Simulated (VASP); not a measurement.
# PbAu3 (Fm-3m) in VASP: further runs

The runs below take PbAu3 through single point, relaxation of cell and atoms, with PBEsol.

Program: VASP 6.6.1. These are calculated values, not measurements. Logs are shortened: lines on timing, memory, paths and dates and some standing lists are left out, and cuts for length are marked.

### Step 1. The structure

The structure is cubic, space group Fm-3m (No. 225). Conventional cell: a = 6.815 Å, b = 6.815 Å, c = 6.815 Å, α = 90.00°, β = 90.00°, γ = 90.00°. Pb (site symmetry m-3m) is surrounded by 8 Au at 2.95 Å. Around Au (site symmetry -43m) lie 4 Pb at 2.95 Å and 4 Au at 2.95 Å. Au (site symmetry m-3m) has 8 Au at 2.95 Å as nearest neighbours.

The cell comes from a database or a generator and needn't be the stable form of this composition.

### Step 2. Single point, PBEsol

INCAR

```
SYSTEM = PbAu3
ALGO = Normal
EDIFF = 1E-6
ENCUT = 520
GGA = PS
ISIF = 2
ISMEAR = -1
LASPH = .TRUE.
LCHARG = .FALSE.
LREAL = .FALSE.
LWAVE = .FALSE.
NBANDS = 32
NELM = 100
PREC = Accurate
SIGMA = 0.1
```

KPOINTS

```
k-points
0
G
  5 5 5
  0 0 0
```

POSCAR

```
PbAu3
1.0
    0.0000000000      3.4074736762      3.4074736762
    3.4074736762      0.0000000000      3.4074736762
    3.4074736762      3.4074736762      0.0000000000
Pb Au
1 3
Direct
    0.5000000000      0.5000000000      0.5000000000
    0.7500000000      0.7500000000      0.7500000000
    0.2500000000      0.2500000000      0.2500000000
    0.0000000000      0.0000000000      0.0000000000
```

Potentials or basis: VASP PAW PBE potentials, release 64 (Pb_d, Au).

On the command line:

```bash
$ cat potpaw_PBE.64/Pb_d/POTCAR potpaw_PBE.64/Au/POTCAR > POTCAR
$ mpirun -np 1 vasp_std > vasp.out
```

OUTCAR:

```text
SYSTEM = PbAu3
   EDIFF = 1E-6
   ENCUT = 520
   GGA = PS
   ISIF = 2
   ISMEAR = -1
   LASPH = .TRUE.
   LREAL = .FALSE.
   NELM = 100
   PREC = Accurate

 ion  position               nearest neighbor table
   1  0.500  0.500  0.500-   3 2.95   3 2.95   3 2.95   2 2.95   2 2.95   2 2.95   3 2.95   2 2.95
                             4 3.41   4 3.41   4 3.41   4 3.41   4 3.41   4 3.41
   2  0.750  0.750  0.750-   1 2.95   1 2.95   1 2.95   4 2.95   4 2.95   4 2.95   4 2.95   1 2.95
                             3 3.41   3 3.41   3 3.41   3 3.41   3 3.41   3 3.41
   3  0.250  0.250  0.250-   4 2.95   4 2.95   4 2.95   1 2.95   1 2.95   1 2.95   4 2.95   1 2.95
                             2 3.41   2 3.41   2 3.41   2 3.41   2 3.41   2 3.41
   4  0.000  0.000  0.000-   2 2.95   2 2.95   2 2.95   3 2.95   3 2.95   3 2.95   3 2.95   2 2.95
                             1 3.41   1 3.41   1 3.41   1 3.41   1 3.41   1 3.41

  LATTYP: Found a face centered cubic cell.
 ALAT       =     6.8149473524

  Lattice vectors:

 A1 = (   0.0000000000,   3.4074736762,   3.4074736762)
 A2 = (   3.4074736762,   0.0000000000,   3.4074736762)
 A3 = (   3.4074736762,   3.4074736762,   0.0000000000)

Analysis of symmetry for initial positions (statically):
=====================================================================
 Subroutine PRICEL returns:
 Original cell was already a primitive cell.

 Routine SETGRP: Setting up the symmetry group for a
 face centered cubic supercell.

 Subroutine GETGRP returns: Found 48 space group operations
 (whereof 48 operations were pure point group operations)
 out of a pool of 48 trial point group operations.

The static configuration has the point symmetry O_h .

Analysis of symmetry for dynamics (positions and initial velocities):
=====================================================================
 Subroutine PRICEL returns:
 Original cell was already a primitive cell.

 Routine SETGRP: Setting up the symmetry group for a
 face centered cubic supercell.

 Subroutine GETGRP returns: Found 48 space group operations
 (whereof 48 operations were pure point group operations)
 out of a pool of 48 trial point group operations.

The dynamic configuration has the point symmetry O_h .

 Subroutine INISYM returns: Found 48 space group operations
 (whereof 48 operations are pure point group operations),
 and found     1 'primitive' translations

----------------------------------------------------------------------------------------

                                     Primitive cell

  volume of cell :      79.1275

  direct lattice vectors                    reciprocal lattice vectors
     0.000000000  3.407473676  3.407473676    -0.146736277  0.146736277  0.146736277
     3.407473676  0.000000000  3.407473676     0.146736277 -0.146736277  0.146736277
     3.407473676  3.407473676  0.000000000     0.146736277  0.146736277 -0.146736277

  length of vectors
     4.818895486  4.818895486  4.818895486     0.254154686  0.254154686  0.254154686

  position of ions in fractional coordinates (direct lattice)
     0.500000000  0.500000000  0.500000000
     0.750000000  0.750000000  0.750000000
     0.250000000  0.250000000  0.250000000
     0.000000000  0.000000000  0.000000000

  ion indices of the primitive-cell ions
   primitive index   ion index
                 1           1
                 2           2
                 3           3
                 4           4

----------------------------------------------------------------------------------------

 KPOINTS: k-points

Automatic generation of k-mesh.
 Grid dimensions read from file:
 generate k-points for:    5    5    5

 Generating k-lattice:

  Cartesian coordinates                     Fractional coordinates (reciprocal lattice)
    -0.029347255  0.029347255  0.029347255     0.200000000  0.000000000  0.000000000
     0.029347255 -0.029347255  0.029347255     0.000000000  0.200000000  0.000000000
     0.029347255  0.029347255 -0.029347255     0.000000000  0.000000000  0.200000000

  Length of vectors
     0.050830937  0.050830937  0.050830937

  Shift w.r.t. Gamma in fractional coordinates (k-lattice)
     0.000000000  0.000000000  0.000000000

 Subroutine IBZKPT returns following result:
 ===========================================

 Found     10 irreducible k-points:

 Following reciprocal coordinates:
            Coordinates               Weight
  0.000000  0.000000  0.000000      1.000000
  0.200000  0.000000  0.000000      8.000000
  0.400000  0.000000  0.000000      8.000000
  0.200000  0.200000  0.000000      6.000000
  0.400000  0.200000  0.000000     24.000000
 -0.400000  0.200000  0.000000     24.000000
 -0.200000  0.200000  0.000000     12.000000
  0.400000  0.400000  0.000000      6.000000
 -0.400000  0.400000  0.000000     12.000000
 -0.400000  0.400000  0.200000     24.000000
   k-points           NKPTS =     10   k-points in BZ     NKDIM =     10   number of bands    NBANDS=     32
   number of dos      NEDOS =    301   number of ions     NIONS =      4
   total plane-waves  NPLWV =  46656
   dimension x,y,z NGX =    36 NGY =   36 NGZ =   36
   dimension x,y,z NGXF=    72 NGYF=   72 NGZF=   72
   ions per type =               1   3
   NGX,Y,Z   is equivalent  to a cutoff of  12.42, 12.42, 12.42 a.u.
   NGXF,Y,Z  is equivalent  to a cutoff of  24.84, 24.84, 24.84 a.u.
 SYSTEM =  PbAu3
   PREC   = accura    normal or accurate (medium, high low for compatibility)
   ISTART =      0    job   : 0-new  1-cont  2-samecut
   ICHARG =      2    charge: 1-file 2-atom 10-const
   ISPIN  =      1    spin polarized calculation?
   LNONCOLLINEAR =      F non collinear calculations
   LSORBIT =      F    spin-orbit coupling
   LASPH  =      T    aspherical Exc in radial PAW
   ENCUT  =  520.0 eV  38.22 Ry    6.18 a.u.   8.96  8.96  8.96*2*pi/ulx,y,z
   NELM   =    100;   NELMIN=  2; NELMDL= -5     # of ELM steps
   EDIFF  = 0.1E-05   stopping-criterion for ELM
   LREAL  =      F    real-space projection
   EDIFFG = 0.1E-04   stopping-criterion for IOM
   NSW    =      0    number of steps for IOM
   IBRION =     -1    ionic relax: 0-MD 1-quasi-New 2-CG
   NFREE  =      0    steps in history (QN), initial steepest desc. (CG)
   ISIF   =      2    stress and relaxation
   ISYM   =      2    0-nonsym 1-usesym 2-fastsym
   POTIM  = 0.5000    time-step for ionic-motion
   TEBEG  =    0.0;   TEEND  =   0.0 temperature during run
   PSTRESS=    0.0 pullay stress
   NELECT =      47.0000    total number of electrons
   NUPDOWN=      -1.0000    fix difference up-down
   EMIN   =  10.00;   EMAX   =-10.00  energy-range for DOS
   EFERMI =   0.00;   METHOD = LEGACY
   ISMEAR =    -1;   SIGMA  =   0.10  broadening in eV -4-tet -1-fermi 0-gaus
   EFERMI_NEDOS =   21; number of points for ismear=-14 and -15
   IALGO  =     38    algorithm
   IMIX   =      4    mixing-type and parameters
     AMIX     =   0.40;   BMIX     =  1.00
     AMIX_MAG =   1.60;   BMIX_MAG =  1.00
  volume/ion in A,a.u.               =      19.78       133.49
  Fermi-wavevector in a.u.,A,eV,Ry     =   1.376147  2.600541 25.766462  1.893782
  Thomas-Fermi vector in A             =   2.501419
   LORBIT       =      0    0 simple, 1 ext, 2 COOP (PROOUT), +10 PAW based schemes
   GGA     = PS    functional components
   LHFCALC =     F    Hartree Fock is set to
   AEXX    =    0.0000 exact exchange contribution
   IVDW    =     0    specifies the selected vdW correction
   LEPSILON=     F    determine dielectric tensor
   LRPA    =     F    only Hartree local field effects (RPA)
 non-spin polarized calculation
  energy-cutoff  :      520.00
  volume of cell :       79.13
 maximum number of plane-waves:      2148
   NGX = 17   NGY = 17   NGZ = 17

 number of electron      47.0000011 magnetization

 Free energy of the ion-electron system (eV)
  ---------------------------------------------------
  ext. energy  EPLUGINS =         0.00000000
  ---------------------------------------------------
  free energy    TOTEN  =       -15.39984619 eV

  energy without entropy =      -15.30881733  energy(sigma->0) =      -15.35433176

 E-fermi :   9.0913     XC(G=0): -12.1586

 val. band max:        9.0834212094   @ k =   0.4000   0.2000   0.0000
 cond. band min:       9.1431096673   @ k =  -0.4000   0.4000   0.0000
 fundamental gap:      0.0596884579
 Fermi energy:         9.0913249067

 k-point     1 :       0.0000    0.0000    0.0000
  band No.  band energies     occupation
      1      -8.0229      2.00000
      2      -8.0229      2.00000
      3      -8.0229      2.00000
      4      -7.9748      2.00000
      5      -7.9748      2.00000
      6      -2.4214      2.00000
[... 24 lines left out ...]
     31      14.1490      0.00000
     32      14.1490      0.00000

 k-point     2 :       0.2000    0.0000    0.0000
  band No.  band energies     occupation
      1      -8.0273      2.00000
      2      -8.0212      2.00000
      3      -8.0212      2.00000
      4      -7.9711      2.00000
      5      -7.9711      2.00000
      6      -2.0338      2.00000
[... 24 lines left out ...]
     31      15.2862      0.00000
     32      16.4402      0.00000

 k-point     3 :       0.4000    0.0000    0.0000
  band No.  band energies     occupation
      1      -8.0345      2.00000
      2      -8.0187      2.00000
      3      -8.0187      2.00000
      4      -7.9650      2.00000
      5      -7.9650      2.00000
      6      -1.1483      2.00000
[... 24 lines left out ...]
     31      17.4638      0.00000
     32      18.6376      0.00000

 k-point     4 :       0.2000    0.2000    0.0000
  band No.  band energies     occupation
      1      -8.0324      2.00000
      2      -8.0188      2.00000
      3      -8.0188      2.00000
      4      -7.9736      2.00000
      5      -7.9682      2.00000
      6      -1.9106      2.00000
[... 164 lines left out ...]
     31      19.1142      0.00000
     32      19.1142      0.00000

 k-point     9 :      -0.4000    0.4000    0.0000
  band No.  band energies     occupation
      1      -8.0440      2.00000
      2      -8.0170      2.00000
      3      -8.0127      2.00000
      4      -7.9770      2.00000
      5      -7.9573      2.00000
      6      -0.6627      2.00000
[... 24 lines left out ...]
     31      18.3985      0.00000
     32      19.0167      0.00000

 k-point    10 :      -0.4000    0.4000    0.2000
  band No.  band energies     occupation
      1      -8.0360      2.00000
      2      -8.0245      2.00000
      3      -8.0128      2.00000
      4      -7.9735      2.00000
      5      -7.9594      2.00000
      6      -0.7442      2.00000
[... 24 lines left out ...]
     31      18.3834      0.00000
     32      18.9645      0.00000

------------------------ aborting loop because EDIFF is reached ----------------------------------------

  FORCE on cell =-STRESS in cart. coord.  units (eV):
  Direction    XX          YY          ZZ          XY          YZ          ZX
  --------------------------------------------------------------------------------------
  -------------------------------------------------------------------------------------
  Total       -0.0683776     -0.0683776     -0.0683776     -0.0000000     -0.0000000      0.0000000
  in kB       -1.3845128     -1.3845128     -1.3845128     -0.0000000     -0.0000000      0.0000000
  external PRESSURE =      -1.3845128 kB  Pullay stress =       0.0000000 kB

 VOLUME and BASIS-vectors are now :
 -----------------------------------------------------------------------------
  energy-cutoff  :      520.00
  volume of cell :       79.13
      direct lattice vectors                 reciprocal lattice vectors
     0.000000000  3.407473676  3.407473676    -0.146736277  0.146736277  0.146736277
     3.407473676  0.000000000  3.407473676     0.146736277 -0.146736277  0.146736277
     3.407473676  3.407473676  0.000000000     0.146736277  0.146736277 -0.146736277

 POSITION                                       TOTAL-FORCE (eV/Angst)
 -----------------------------------------------------------------------------------
      3.40747      3.40747      3.40747        -0.000000     -0.000000     -0.000000
      5.11121      5.11121      5.11121        -0.000000     -0.000000     -0.000000
      1.70374      1.70374      1.70374         0.000000      0.000000      0.000000
      0.00000      0.00000      0.00000        -0.000000     -0.000000     -0.000000
 -----------------------------------------------------------------------------------
    total drift:                                0.000000      0.000000      0.000000

  FREE ENERGIE OF THE ION-ELECTRON SYSTEM (eV)
  ---------------------------------------------------
  free  energy   TOTEN  =       -15.3998461860 eV

  energy  without entropy=      -15.3088173304  energy(sigma->0) =      -15.35433176
```

It took 24 s on 1 thread of AMD EPYC 7R13 (Zen 3), shared host; peak memory 0.18 GiB.

Results:

| Quantity | Value |
| --- | --- |
| Free energy | -15.3998 eV |
| Pressure | -0.1 GPa |
| Band gap on the k mesh | none (metal or under the smearing width) |

Caveat: the PAW data sets were made with another functional, which shifts forces and pressure a little.

### Step 3. Relaxation of cell and atoms, PBEsol

This run uses another cell than the first one, of 21.11 Å³/atom, 1.067 times its volume.

INCAR

```
  ALGO = Normal
  EDIFF = 1E-6
  EDIFFG = -0.03
  ENCUT = 600
  GGA = PS
  IBRION = 2
  ISIF = 3
  ISMEAR = -1
  LASPH = True
  LCHARG = False
  LREAL = False
  LWAVE = False
  NELM = 100
  NSW = 80
  PREC = Accurate
  SIGMA = 0.1
```

KPOINTS

```
k-points
0
Gamma
  5 5 5
```

POSCAR

```
PbAu3
1.0
    0.0000000000      3.4819960000      3.4819960000
    3.4819960000      0.0000000000      3.4819960000
    3.4819960000      3.4819960000      0.0000000000
Pb Au
1 3
Direct
    0.5000000000      0.5000000000      0.5000000000
    0.7500000000      0.7500000000      0.7500000000
    0.2500000000      0.2500000000      0.2500000000
    0.0000000000      0.0000000000      0.0000000000
```

Potentials or basis: VASP PAW PBE potentials, release 64 (Pb_d, Au).

On the command line:

```bash
$ cat potpaw_PBE.64/Pb_d/POTCAR potpaw_PBE.64/Au/POTCAR > POTCAR
$ mpirun -np 1 vasp_std > vasp.out
```

Wall time 69 s (1 thread of AMD EPYC 7R13 (Zen 3), shared host); peak memory 0.22 GiB.

Results (log left out):

| Quantity | Value |
| --- | --- |
| Free energy | -15.3996 eV |
| Relaxed volume | 19.78 Å³/atom |
| Relaxed cell | a = 4.819 Å, b = 4.819 Å, c = 4.819 Å, α = 60.00°, β = 60.00°, γ = 60.00° |
| Space group after relaxing (to 0.05 Å) | Fm-3m (No. 225) |
| Energy gained by relaxing | 25.3 meV/atom |
| Ionic steps | 3 |
| Pressure after relaxing | 0.0 GPa |
| Band gap on the k mesh | none (metal or under the smearing width) |

Step by step:
| step | energy change (eV) | largest force (eV/Å) | pressure (GPa) | volume (Å³) |
| --- | --- | --- | --- | --- |
| 1 | 0.0000 | 0.0000 | -5.68 | 84.43 |
| 2 | -0.0459 | 0.0000 | 5.32 | 75.62 |
| 3 | -0.1010 | 0.0000 | -0.04 | 79.14 |

Final structure:
```
CELL_PARAMETERS angstrom
0.00000 3.40760 3.40760
3.40760 0.00000 3.40760
3.40760 3.40760 0.00000
ATOMIC_POSITIONS crystal
Pb 0.50000 0.50000 0.50000
Au 0.75000 0.75000 0.75000
Au 0.25000 0.25000 0.25000
Au 0.00000 0.00000 0.00000
```

Levels at points of the mesh, in eV from the Fermi level:
| k point | band 20 | band 21 | band 22 | band 23 | band 24 | band 25 | band 26 | band 27 |
| --- | --- | --- | --- | --- | --- | --- | --- | --- |
| (0.00, 0.00, 0.00) | -3.37 | -3.37 | -2.66 | 1.09 | 2.42 | 2.42 | 2.42 | 4.09 |

Caveat: the PAW data sets were made with another functional, which shifts forces and pressure a little. The run has no spin-orbit coupling, so splittings on Au, Pb are missing.
